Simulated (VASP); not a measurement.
# Mn3PdN (Pm-3m) in VASP: electric field gradients with PBE

Aim: the electric field gradients of Mn3PdN with PBE.

Everything below comes from runs of VASP 6.6.1. Logs are shortened: lines on timing, memory, paths and dates and some standing lists are left out, and cuts for length are marked.

## (1) Starting point

Symmetry: Pm-3m, No. 221, cubic system. Conventional cell: a = 3.979 Å, b = 3.979 Å, c = 3.979 Å, α = 90.00°, β = 90.00°, γ = 90.00°. Mn (site symmetry 4/mmm) is surrounded by 2 N at 1.99 Å. Pd (site symmetry m-3m) is surrounded by 12 Mn at 2.81 Å. N (site symmetry m-3m) is surrounded by 6 Mn at 1.99 Å.

## (2) Electric field gradients, PBE, collinear spin, typed start

File INCAR:

```
  PREC = Accurate
  ENCUT = 520
  EDIFF = 1E-8
  ISMEAR = -1
  SIGMA = 0.08
  LREAL = False
  LASPH = True
  NELM = 150
  ALGO = Fast
  ISIF = 2
  LWAVE = False
  LCHARG = False
  ISPIN = 2
  MAGMOM = 4 4 4 0 0
  LORBIT = 11
  LMAXMIX = 4
  GGA = PE
  LEFG = True
  NBANDS = 39
```

File KPOINTS:

```
regular mesh
0
Gamma
  7 7 7
```

File POSCAR:

```
Mn3PdN
1.0
    3.9790000000      0.0000000000      0.0000000000
    0.0000000000      3.9790000000      0.0000000000
    0.0000000000      0.0000000000      3.9790000000
Mn Pd N
3 1 1
Direct
    0.0000000000      0.5000000000      0.5000000000
    0.5000000000      0.0000000000      0.5000000000
    0.5000000000      0.5000000000      0.0000000000
    0.0000000000      0.0000000000      0.0000000000
    0.5000000000      0.5000000000      0.5000000000
```

Potentials or basis: VASP PAW PBE potentials, release 64 (Mn_pv, Pd, N).

Command:

```bash
> cat potpaw_PBE.64/Mn_pv/POTCAR potpaw_PBE.64/Pd/POTCAR potpaw_PBE.64/N/POTCAR > POTCAR
> mpirun -np 1 vasp_std > vasp.out
```

OUTCAR:

```text
PREC = Accurate
   ENCUT = 520
   EDIFF = 1E-8
   ISMEAR = -1
   LREAL = False
   LASPH = True
   NELM = 150
   ISIF = 2
   ISPIN = 2
   LORBIT = 11
   GGA = PE

 ion  position               nearest neighbor table
   1  0.000  0.500  0.500-   5 1.99   5 1.99   4 2.81   2 2.81   3 2.81   4 2.81   2 2.81   4 2.81
                             4 2.81   2 2.81   3 2.81   3 2.81   3 2.81   2 2.81
   2  0.500  0.000  0.500-   5 1.99   5 1.99   4 2.81   1 2.81   3 2.81   4 2.81   1 2.81   3 2.81
                             3 2.81   3 2.81   1 2.81   4 2.81   4 2.81   1 2.81
   3  0.500  0.500  0.000-   5 1.99   5 1.99   4 2.81   1 2.81   1 2.81   2 2.81   2 2.81   2 2.81
                             4 2.81   2 2.81   1 2.81   4 2.81   1 2.81   4 2.81
   4  0.000  0.000  0.000-   1 2.81   2 2.81   3 2.81   1 2.81   2 2.81   1 2.81   3 2.81   1 2.81
                             2 2.81   3 2.81   2 2.81   3 2.81
   5  0.500  0.500  0.500-   1 1.99   2 1.99   3 1.99   3 1.99   2 1.99   1 1.99

  LATTYP: Found a simple cubic cell.
 ALAT       =     3.9790000000

  Lattice vectors:

 A1 = (   3.9790000000,   0.0000000000,   0.0000000000)
 A2 = (   0.0000000000,   3.9790000000,   0.0000000000)
 A3 = (   0.0000000000,   0.0000000000,   3.9790000000)

Analysis of symmetry for initial positions (statically):
=====================================================================
 Subroutine PRICEL returns:
 Original cell was already a primitive cell.

 Routine SETGRP: Setting up the symmetry group for a
 simple cubic supercell.

 Subroutine GETGRP returns: Found 48 space group operations
 (whereof 48 operations were pure point group operations)
 out of a pool of 48 trial point group operations.

The static configuration has the point symmetry O_h .

Analysis of symmetry for dynamics (positions and initial velocities):
=====================================================================
 Subroutine PRICEL returns:
 Original cell was already a primitive cell.

 Routine SETGRP: Setting up the symmetry group for a
 simple cubic supercell.

 Subroutine GETGRP returns: Found 48 space group operations
 (whereof 48 operations were pure point group operations)
 out of a pool of 48 trial point group operations.

The dynamic configuration has the point symmetry O_h .

Analysis of structural, dynamic, and magnetic symmetry:
=====================================================================
 Subroutine PRICEL returns:
 Original cell was already a primitive cell.

 Routine SETGRP: Setting up the symmetry group for a
 simple cubic supercell.

 Subroutine GETGRP returns: Found 48 space group operations
 (whereof 48 operations were pure point group operations)
 out of a pool of 48 trial point group operations.

The overall configuration has the point symmetry O_h .

 Subroutine INISYM returns: Found 48 space group operations
 (whereof 48 operations are pure point group operations),
 and found     1 'primitive' translations

----------------------------------------------------------------------------------------

                                     Primitive cell

  volume of cell :      62.9973

  direct lattice vectors                    reciprocal lattice vectors
     3.979000000  0.000000000  0.000000000     0.251319427  0.000000000  0.000000000
     0.000000000  3.979000000  0.000000000     0.000000000  0.251319427  0.000000000
     0.000000000  0.000000000  3.979000000     0.000000000  0.000000000  0.251319427

  length of vectors
     3.979000000  3.979000000  3.979000000     0.251319427  0.251319427  0.251319427

  position of ions in fractional coordinates (direct lattice)
     0.000000000  0.500000000  0.500000000
     0.500000000  0.000000000  0.500000000
     0.500000000  0.500000000  0.000000000
     0.000000000  0.000000000  0.000000000
     0.500000000  0.500000000  0.500000000

  ion indices of the primitive-cell ions
   primitive index   ion index
                 1           1
                 2           2
                 3           3
                 4           4
                 5           5

----------------------------------------------------------------------------------------

 KPOINTS: regular mesh

Automatic generation of k-mesh.
 Grid dimensions read from file:
 generate k-points for:    7    7    7

 Generating k-lattice:

  Cartesian coordinates                     Fractional coordinates (reciprocal lattice)
     0.035902775  0.000000000  0.000000000     0.142857143  0.000000000  0.000000000
     0.000000000  0.035902775  0.000000000     0.000000000  0.142857143  0.000000000
     0.000000000  0.000000000  0.035902775     0.000000000  0.000000000  0.142857143
[... 46 lines left out ...]
   ISPIN  =      2    spin polarized calculation?
   LNONCOLLINEAR =      F non collinear calculations
   LSORBIT =      F    spin-orbit coupling
   LASPH  =      T    aspherical Exc in radial PAW
   ENCUT  =  520.0 eV  38.22 Ry    6.18 a.u.   7.40  7.40  7.40*2*pi/ulx,y,z
   NELM   =    150;   NELMIN=  2; NELMDL= -5     # of ELM steps
   EDIFF  = 0.1E-07   stopping-criterion for ELM
   LREAL  =      F    real-space projection
   EDIFFG = 0.1E-06   stopping-criterion for IOM
   NSW    =      0    number of steps for IOM
   IBRION =     -1    ionic relax: 0-MD 1-quasi-New 2-CG
   NFREE  =      0    steps in history (QN), initial steepest desc. (CG)
   ISIF   =      2    stress and relaxation
   ISYM   =      2    0-nonsym 1-usesym 2-fastsym
   POTIM  = 0.5000    time-step for ionic-motion
   TEBEG  =    0.0;   TEEND  =   0.0 temperature during run
   PSTRESS=    0.0 pullay stress
   NELECT =      54.0000    total number of electrons
   NUPDOWN=      -1.0000    fix difference up-down
   EMIN   =  10.00;   EMAX   =-10.00  energy-range for DOS
   EFERMI =   0.00;   METHOD = LEGACY
   ISMEAR =    -1;   SIGMA  =   0.08  broadening in eV -4-tet -1-fermi 0-gaus
   EFERMI_NEDOS =   21; number of points for ismear=-14 and -15
   IALGO  =     68    algorithm
   IMIX   =      4    mixing-type and parameters
     AMIX     =   0.40;   BMIX     =  1.00
     AMIX_MAG =   1.60;   BMIX_MAG =  1.00
  volume/ion in A,a.u.               =      12.60        85.03
  Fermi-wavevector in a.u.,A,eV,Ry     =   1.555126  2.938761 32.904543  2.418416
  Thomas-Fermi vector in A             =   2.659112
   LORBIT       =     11    0 simple, 1 ext, 2 COOP (PROOUT), +10 PAW based schemes
   GGA     = PE    functional components
   LHFCALC =     F    Hartree Fock is set to
   AEXX    =    0.0000 exact exchange contribution
   IVDW    =     0    specifies the selected vdW correction
   LEPSILON=     F    determine dielectric tensor
   LRPA    =     F    only Hartree local field effects (RPA)
 spin polarized calculation
 RMM-DIIS sequential band-by-band and
  energy-cutoff  :      520.00
  volume of cell :       63.00
 maximum number of plane-waves:      1743
 NGX is ok and might be reduce to    30
   NGX = 15   NGY = 15   NGZ = 15

 number of electron      54.0000042 magnetization      10.1241036

 number of electron      54.0000042 magnetization       9.8544453

 Free energy of the ion-electron system (eV)
  ---------------------------------------------------
  ext. energy  EPLUGINS =         0.00000000
  ---------------------------------------------------
  free energy    TOTEN  =       -41.66667217 eV

  energy without entropy =      -41.58276458  energy(sigma->0) =      -41.62471837

 E-fermi :   8.3091     XC(G=0): -12.5886

 val. band max:        8.2801931199   @ k =   0.4286   0.2857   0.0000
 cond. band min:       8.3253438807   @ k =   0.2857   0.0000   0.0000
 fundamental gap:      0.0451507608
 Fermi energy:         8.3091003799

 spin component 1

 k-point     1 :       0.0000    0.0000    0.0000
  band No.  band energies     occupation
      1     -41.3015      1.00000
      2     -41.3015      1.00000
      3     -41.3015      1.00000
      4     -41.1455      1.00000
      5     -41.1455      1.00000
      6     -41.1455      1.00000
[... 829 lines left out ...]
     38      16.0834      0.00000
     39      17.1104      0.00000
 Fermi energy:         8.3091003799

 spin component 2

 k-point     1 :       0.0000    0.0000    0.0000
  band No.  band energies     occupation
      1     -38.1352      1.00000
      2     -38.1352      1.00000
      3     -38.1352      1.00000
      4     -37.6142      1.00000
      5     -37.6142      1.00000
      6     -37.6142      1.00000
[... 829 lines left out ...]
     38      16.8303      0.00000
     39      18.1523      0.00000

------------------------ aborting loop because EDIFF is reached ----------------------------------------

  FORCE on cell =-STRESS in cart. coord.  units (eV):
  Direction    XX          YY          ZZ          XY          YZ          ZX
  --------------------------------------------------------------------------------------
  -------------------------------------------------------------------------------------
  Total       -1.6723874     -1.6723874     -1.6723874     -0.0000000      0.0000000     -0.0000000
  in kB      -42.5329640    -42.5329640    -42.5329640     -0.0000000      0.0000000     -0.0000000
  external PRESSURE =     -42.5329640 kB  Pullay stress =       0.0000000 kB

 VOLUME and BASIS-vectors are now :
 -----------------------------------------------------------------------------
  energy-cutoff  :      520.00
  volume of cell :       63.00
      direct lattice vectors                 reciprocal lattice vectors
     3.979000000  0.000000000  0.000000000     0.251319427  0.000000000  0.000000000
     0.000000000  3.979000000  0.000000000     0.000000000  0.251319427  0.000000000
     0.000000000  0.000000000  3.979000000     0.000000000  0.000000000  0.251319427

 POSITION                                       TOTAL-FORCE (eV/Angst)
 -----------------------------------------------------------------------------------
      0.00000      1.98950      1.98950         0.000000      0.000000      0.000000
      1.98950      0.00000      1.98950         0.000000      0.000000      0.000000
      1.98950      1.98950      0.00000         0.000000      0.000000      0.000000
      0.00000      0.00000      0.00000         0.000000      0.000000      0.000000
      1.98950      1.98950      1.98950         0.000000      0.000000      0.000000
 -----------------------------------------------------------------------------------
    total drift:                                0.000000      0.000000     -0.000000

  FREE ENERGIE OF THE ION-ELECTRON SYSTEM (eV)
  ---------------------------------------------------
  free  energy   TOTEN  =       -41.6666721729 eV

  energy  without entropy=      -41.5827645761  energy(sigma->0) =      -41.62471837

 Electric field gradients (V/A^2)
---------------------------------------------------------------------
 ion       V_xx      V_yy      V_zz      V_xy      V_xz      V_yz
---------------------------------------------------------------------
   1     -33.090    16.545    16.545    -0.000     0.000     0.000
   2      16.545   -33.090    16.545    -0.000     0.000     0.000
   3      16.545    16.545   -33.090     0.000     0.000     0.000
   4      -0.000    -0.000    -0.000     0.000     0.000     0.000
   5       0.000     0.000     0.000     0.000    -0.000    -0.000
---------------------------------------------------------------------

 Electric field gradients after diagonalization (V/A^2)
 (convention: |V_zz| > |V_xx| > |V_yy|)
----------------------------------------------------------------------
 ion       V_xx      V_yy      V_zz     asymmetry (V_yy - V_xx)/ V_zz
----------------------------------------------------------------------
   1      16.545    16.545   -33.090       0.000
   2      16.545    16.545   -33.090       0.000
   3      16.545    16.545   -33.090       0.000
   4      -0.000    -0.000    -0.000      -0.644
   5       0.000     0.000     0.000      -0.039
----------------------------------------------------------------------

           NMR quadrupolar parameters

 Cq : quadrupolar parameter    Cq=e*Q*V_zz/h
 eta: asymmetry parameters     (V_yy - V_xx)/ V_zz
 Q  : nuclear electric quadrupole moment in mb (millibarn)
----------------------------------------------------------------------
 ion       Cq(MHz)       eta       Q (mb)
----------------------------------------------------------------------
   1      -0.080       0.000       1.000
   2      -0.080       0.000       1.000
   3      -0.080       0.000       1.000
   4      -0.000      -0.644       1.000
   5       0.000      -0.039       1.000
----------------------------------------------------------------------

 total charge

# of ion       s       p       d       tot
------------------------------------------
    1        0.294   6.286   5.033  11.613
    2        0.294   6.286   5.033  11.613
    3        0.294   6.286   5.033  11.613
    4        0.508   0.497   8.461   9.466
    5        1.245   2.491   0.000   3.735
--------------------------------------------------
tot          2.635  21.844  23.560  48.039

 magnetization (x)

# of ion       s       p       d       tot
------------------------------------------
    1        0.011   0.006   3.147   3.164
    2        0.011   0.006   3.147   3.164
    3        0.011   0.006   3.147   3.164
    4       -0.065  -0.086   0.445   0.294
    5       -0.011  -0.096   0.000  -0.106
--------------------------------------------------
tot         -0.043  -0.165   9.887   9.679
```

Wall time 2.3 min (1 thread of Intel Xeon Platinum 8488C (Sapphire Rapids), shared host); peak memory 0.23 GiB.

Results:

* Free energy: -41.6667 eV
* Pressure: -4.3 GPa
* Band gap on the k mesh: none (metal or under the smearing width)
* Net moment: 9.85 μB per cell
* Site moments: Mn +3.16; Pd +0.29; N -0.11 μB
* Valence electrons inside the program's atomic spheres: Mn 11.61; Pd 9.47; N 3.73

Electric field gradients, principal values (V/Å²):
```tsv
atom	Vxx	Vyy	Vzz
1 Mn	16.545	16.545	-33.090
2 Mn	16.545	16.545	-33.090
3 Mn	16.545	16.545	-33.090
4 Pd	0.000	0.000	0.000
5 N	0.000	0.000	0.000
```
